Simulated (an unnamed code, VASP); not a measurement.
**Zr2Ni (I4/mcm) in two plane-wave programs**

One calculation is typed for both programs; each brings its own data sets. How far apart do they land? The cell is taken from a series of runs on this material, whose earlier steps may have relaxed, scaled, displaced or heated it; both programs get it as it stands.

Main program and level: unnamed code; plane waves, with VASP 6.6.1 beside it; r2SCAN.

## Step 1: The structure

Symmetry: I4/mcm, No. 140, tetragonal system. The conventional cell has a = 6.471 Å, b = 6.471 Å, c = 5.240 Å, α = 90.00°, β = 90.00°, γ = 90.00°. Zr has 4 Ni at 2.75 Å and 3 Zr at 3.01 to 3.05 Å nearest. Nearest to Ni lie 2 Ni at 2.62 Å and 8 Zr at 2.75 Å. Farther neighbours are not listed.

## Step 2: VASP: relaxation of cell and atoms, r2SCAN

The relaxed volume is the usual yardstick between codes: in a stiff, nearly cubic crystal its relative difference is about their pressure difference at one cell divided by the bulk modulus.

Lines of VASP's logs that name or quote its potential files are left out.

File INCAR:

```
SYSTEM = Zr2Ni
PREC = Accurate
ENCUT = 660
EDIFF = 1E-07
NELM = 120
ISMEAR = -1
SIGMA = 0.05
LREAL = .FALSE.
ALGO = Normal
METAGGA = R2SCAN
LASPH = .TRUE.
NBANDS = 42
LORBIT = 11
LWAVE = .FALSE.
LCHARG = .FALSE.
ISIF = 3
IBRION = 2
NSW = 80
EDIFFG = -0.005
GGA_COMPAT = .FALSE.
NELMIN = 4
LMIXTAU = .TRUE.
KPAR = 2
```

File POSCAR:

```
Zr2Ni
1.0
   -3.2354990000      3.2354990000      2.6199390000
    3.2354990000     -3.2354990000      2.6199390000
    3.2354990000      3.2354990000     -2.6199390000
Zr Ni
4 2
Direct
    0.1644084885      0.6644084885      0.8288169770
    0.6644084885      0.8355915115      0.5000000000
    0.3355915115      0.1644084885      0.5000000000
    0.8355915115      0.3355915115      0.1711830230
    0.7500000000      0.7500000000      0.0000000000
    0.2500000000      0.2500000000      0.0000000000
```

File KPOINTS:

```
Automatic mesh
0
Gamma
10 10 10
0 0 0
```

PAW data sets: Zr_sv and Ni (PBE family, release 64).

Launch:

```bash
$ mpirun -np 2 vasp_std
```

Numbers of over 12 decimals in the logs are rounded to 6 here.

The log of the run:

```text
[banner, memory and clock lines left out]
running    2 mpi-ranks, on    1 nodes
 distrk:  each k-point on    1 cores,    2 groups
 distr:  one band on    1 cores,    1 groups

 POSCAR found type information on POSCAR ZrNi
 POSCAR found :  2 types and       6 ions
|                                                                             |
|               ----> ADVICE to this user running VASP <----                  |
|                                                                             |
|     You enforced a specific xc type in the INCAR file but a different       |
|     [... a line on the potential file left out ...]
|     I HOPE YOU KNOW WHAT YOU ARE DOING!                                     |
|                                                                             |

 LDA part: xc-table for (None), standard interpolation
 POSCAR, INCAR and KPOINTS ok, starting setup
 FFT: planning ... GRIDC
 FFT: planning ... GRID_SOFT
 FFT: planning ... GRID
 WAVECAR not read
 entering main loop
       N       E                     dE             d eps       ncg     rms          rms(c)
DAV:   1     0.892919844573E+03    0.89292E+03   -0.38592E+04  8568   0.221E+03
DAV:   2    -0.264222710936E+02   -0.91934E+03   -0.89692E+03  9714   0.579E+02
DAV:   3    -0.133686603949E+03   -0.10726E+03   -0.10147E+03 12716   0.188E+02
DAV:   4    -0.148456068739E+03   -0.14769E+02   -0.14425E+02 13368   0.548E+01
DAV:   5    -0.149584628005E+03   -0.11286E+01   -0.11265E+01 14822   0.138E+01    0.374E+01
DAV:   6    -0.139146035654E+03    0.10439E+02   -0.18718E+02 10602   0.162E+02    0.428E+01
DAV:   7    -0.117779739572E+03    0.21366E+02   -0.56079E+01 11230   0.585E+01    0.104E+01
DAV:   8    -0.117481132188E+03    0.29861E+00   -0.16166E+01 11624   0.370E+01    0.122E+01
DAV:   9    -0.115686422225E+03    0.17947E+01   -0.89016E+00 11886   0.293E+01    0.482E+00
DAV:  10    -0.116463224967E+03   -0.77680E+00   -0.15860E+00 11532   0.910E+00    0.201E+00
DAV:  11    -0.116682181678E+03   -0.21896E+00   -0.51633E-01  9036   0.468E+00    0.214E+00
DAV:  12    -0.116671285364E+03    0.10896E-01   -0.44074E-01 11394   0.608E+00    0.929E-01
DAV:  13    -0.116800523415E+03   -0.12924E+00   -0.84317E-02 11338   0.236E+00    0.230E-01
DAV:  14    -0.116800840331E+03   -0.31692E-03   -0.77048E-03 11564   0.542E-01    0.145E-01
DAV:  15    -0.116798930567E+03    0.19098E-02   -0.14695E-03 11880   0.324E-01    0.481E-02
DAV:  16    -0.116801564498E+03   -0.26339E-02   -0.11702E-03  9284   0.243E-01    0.136E-02
DAV:  17    -0.116801615252E+03   -0.50754E-04   -0.88638E-05 11988   0.717E-02    0.976E-03
DAV:  18    -0.116801596879E+03    0.18373E-04   -0.35045E-05 11728   0.521E-02    0.166E-02
DAV:  19    -0.116801620319E+03   -0.23441E-04   -0.32656E-05 11472   0.545E-02    0.444E-03
DAV:  20    -0.116801619015E+03    0.13042E-05   -0.36343E-06 10728   0.124E-02    0.620E-03
DAV:  21    -0.116801619009E+03    0.59608E-08   -0.10707E-06 10306   0.852E-03    0.221E-03
DAV:  22    -0.116801618861E+03    0.14870E-06   -0.31944E-07  7268   0.520E-03    0.687E-04
DAV:  23    -0.116801618892E+03   -0.31664E-07   -0.56091E-08  5170   0.188E-03
   1 F= -.11680162E+03 E0= -.11677908E+03  d E =-.116802E+03
[...]
2 F= -.11680181E+03 E0= -.11677910E+03  d E =-.194036E-03
[...]
3 F= -.11680182E+03 E0= -.11677912E+03  d E =-.196210E-03
 curvature:  -0.45 expect dE=-0.872E-04 dE for cont linesearch -0.787E-07
 trial: gam= 0.45902 g(F)=  0.353E-04 g(S)=  0.157E-03 ort =-0.871E-05 (trialstep = 0.981E+00)
 search vector abs. value=  0.276E-03
 bond charge predicted
       N       E                     dE             d eps       ncg     rms          rms(c)
DAV:   1    -0.116802567488E+03   -0.75243E-03   -0.69887E-02  9050   0.202E+00    0.364E-01
DAV:   2    -0.116808417020E+03   -0.58495E-02   -0.38581E-02 11082   0.222E+00    0.845E-01
DAV:   3    -0.116801834384E+03    0.65826E-02   -0.22635E-02 12874   0.167E+00    0.990E-02
DAV:   4    -0.116801896591E+03   -0.62207E-04   -0.18657E-03 11364   0.217E-01    0.902E-02
DAV:   5    -0.116801868696E+03    0.27895E-04   -0.23095E-04 11260   0.131E-01    0.379E-02
DAV:   6    -0.116801854003E+03    0.14693E-04   -0.94110E-05  9006   0.654E-02    0.101E-02
DAV:   7    -0.116801881433E+03   -0.27430E-04   -0.33948E-05  8982   0.374E-02    0.441E-03
DAV:   8    -0.116801882697E+03   -0.12633E-05   -0.58728E-06 10862   0.161E-02    0.226E-03
DAV:   9    -0.116801882880E+03   -0.18297E-06   -0.46815E-07  8200   0.495E-03    0.187E-03
DAV:  10    -0.116801883039E+03   -0.15914E-06   -0.74207E-08  5150   0.227E-03    0.603E-04
DAV:  11    -0.116801883078E+03   -0.38827E-07   -0.67265E-08  4812   0.220E-03
   4 F= -.11680188E+03 E0= -.11677913E+03  d E =-.679758E-04
 trial-energy change:   -0.000068  1 .order   -0.000071   -0.000185    0.000043
 step:   0.7845(harm=  0.7973)  dis= 0.00077  next Energy=  -116.801887 (dE=-0.723E-04)
 reached required accuracy - stopping structural energy minimisation
```

Hardware: 2 MPI ranks of Intel Xeon Platinum 8559C (Emerald Rapids), shared host.

OUTCAR, selected parts (step 2):

```text
ion  position               nearest neighbor table
   1  0.164  0.664  0.829-   5 2.75   6 2.75   5 2.75   6 2.75   4 3.01   4 3.05   4 3.05   2 3.38
                             3 3.38   2 3.38   3 3.38   2 3.42   3 3.42   3 3.42   2 3.42
   2  0.664  0.836  0.500-   6 2.75   5 2.75   5 2.75   6 2.75   3 3.01   3 3.05   3 3.05   1 3.38
                             4 3.38   1 3.38   4 3.38   1 3.42   4 3.42   1 3.42   4 3.42
   3  0.336  0.164  0.500-   5 2.75   6 2.75   6 2.75   5 2.75   2 3.01   2 3.05   2 3.05   1 3.38
                             4 3.38   1 3.38   4 3.38   1 3.42   4 3.42   1 3.42   4 3.42
   4  0.836  0.336  0.171-   5 2.75   6 2.75   5 2.75   6 2.75   1 3.01   1 3.05   1 3.05   3 3.38
                             2 3.38   2 3.38   3 3.38   3 3.42   2 3.42   3 3.42   2 3.42
   5  0.750  0.750  0.000-   6 2.62   6 2.62   1 2.75   2 2.75   4 2.75   3 2.75   2 2.75   3 2.75
                             1 2.75   4 2.75
   6  0.250  0.250  0.000-   5 2.62   5 2.62   1 2.75   3 2.75   4 2.75   4 2.75   3 2.75   1 2.75
                             2 2.75   2 2.75

  LATTYP: Found a body centered tetragonal cell.
 ALAT       =     6.4709980000
 C/A-ratio  =     0.8097480481

 Subroutine GETGRP returns: Found 16 space group operations
 (whereof  8 operations were pure point group operations)

The static configuration has the point symmetry C_4h.
 The point group associated with its full space group is D_4h.

 Found    102 irreducible k-points:

   k-points           NKPTS =    102   k-points in BZ     NKDIM =    102   number of bands    NBANDS=     42

   dimension x,y,z NGX =    48 NGY =   48 NGZ =   48
   dimension x,y,z NGXF=    96 NGYF=   96 NGZF=   96

   ENCUT  =  660.0 eV  48.51 Ry    6.96 a.u.  11.04 11.04 11.04*2*pi/ulx,y,z

   NELECT =      68.0000    total number of electrons

 k-points in reciprocal lattice and weights: Automatic mesh
   0.00000000  0.00000000  0.00000000       0.001
   0.10000000  0.00000000  0.00000000       0.008
   0.20000000  0.00000000  0.00000000       0.008
   0.30000000  0.00000000  0.00000000       0.008
   0.40000000  0.00000000  0.00000000       0.008
   0.50000000  0.00000000  0.00000000       0.004
   0.10000000  0.10000000  0.00000000       0.008
   0.20000000  0.10000000  0.00000000       0.016
   0.30000000  0.10000000  0.00000000       0.016
[...]
-0.40000000 -0.40000000  0.40000000       0.002
   0.50000000  0.50000000  0.50000000       0.001

 average (electrostatic) potential at core
       1 -79.1781       2 -79.1781       3 -79.1781       4 -79.1781       5 -87.2891
       6 -87.2891

 E-fermi :   9.3826

 k-point     1 :       0.0000    0.0000    0.0000
  band No.  band energies     occupation
    ...
     29       8.4206      2.00000
     30       8.4206      2.00000
     31       8.4618      2.00000
     32       9.2111      1.93726
     33       9.2111      1.93726
     34       9.4622      0.33821
     35       9.5331      0.09393
     36       9.7538      0.00119
     37       9.7538      0.00119
     38       9.9483      0.00002
    ...

 k-point     2 :       0.1000    0.0000    0.0000
  band No.  band energies     occupation
    ...
     30       8.4474      2.00000
     31       8.4886      2.00000
     32       8.8954      1.99988
     33       9.0408      1.99785
     34       9.0827      1.99504
     35       9.6558      0.00843
     36       9.8843      0.00009
     37       9.9248      0.00004
     38      10.3202      0.00000
     39      11.2225      0.00000
    ...

 k-point     3 :       0.2000    0.0000    0.0000
  band No.  band energies     occupation
    ...
     30       8.3239      2.00000
     31       8.5018      2.00000
     32       8.5984      2.00000
     33       8.8093      1.99998
     34       9.0180      1.99864
     35       9.8537      0.00016
     36       9.9485      0.00002
     37      10.0832      0.00000
     38      10.7158      0.00000
     39      10.9159      0.00000
    ...

  Total        0.0274227      0.0274227     -0.0121262      0.0000000     -0.0000000      0.0000000
  in kB        0.4002504      0.4002504     -0.1769890      0.0000000     -0.0000000      0.0000000
  external PRESSURE =       0.2078373 kB  Pullay stress =       0.0000000 kB

  energy-cutoff  :      660.00
  volume of cell :      109.77
      direct lattice vectors                 reciprocal lattice vectors
    -3.234120465  3.234120465  2.623713584     0.000000000  0.154601539  0.190569582
     3.234120465 -3.234120465  2.623713584     0.154601539  0.000000000  0.190569582
     3.234120465  3.234120465 -2.623713584     0.154601539  0.154601539  0.000000000

 POSITION                                       TOTAL-FORCE (eV/Angst)
 -----------------------------------------------------------------------------------
      4.29555      1.06143      0.00000         0.000539      0.000539     -0.000000
      2.17269      1.06143      2.62371        -0.000539      0.000539     -0.000000
      1.06143      2.17269      0.00000         0.000539     -0.000539     -0.000000
     -1.06143      2.17269      2.62371        -0.000539     -0.000539      0.000000
      0.00000      0.00000      3.93557        -0.000000     -0.000000      0.000000
      0.00000      0.00000      1.31186        -0.000000     -0.000000      0.000000
 -----------------------------------------------------------------------------------
    total drift:                                0.000000      0.000000     -0.000000

  FREE ENERGIE OF THE ION-ELECTRON SYSTEM (eV)
  ---------------------------------------------------
  free  energy   TOTEN  =      -116.8018830777 eV

  energy  without entropy=     -116.7563721155  energy(sigma->0) =     -116.77912760

 reached required accuracy - stopping structural energy minimisation

 total charge
# of ion       s       p       d       tot
------------------------------------------
    1        2.219   5.975   1.600   9.793
    2        2.219   5.975   1.600   9.793
    3        2.219   5.975   1.600   9.793
    4        2.219   5.975   1.600   9.793
    5        0.608   0.482   8.341   9.431
    6        0.608   0.482   8.341   9.431
--------------------------------------------------
tot         10.093  24.862  23.080  58.034

[... 3 further parts left out ...]
```

This run has no spin polarisation, so a moment on Ni, if there is one, isn't seen. The run keeps the 16 symmetry operations of its start, so it cannot find a distortion of lower symmetry.

(Continued in part 2 of 2.)

[Lines on the potential files, build, host, timing and source positions are cut from VASP's logs without a mark.]

[Logs are printed without paths, hosts, clocks, repeated set-up lines and the standing remarks that a program may print on its own settings, such as how far it seeks lower states.]

[Hosts, paths, dates, database ids (printed as entryN), source tags and the programs' standing remarks are cut or masked in the printed files.]

[VASP runs that did not converge can be left out without a line of their own.]
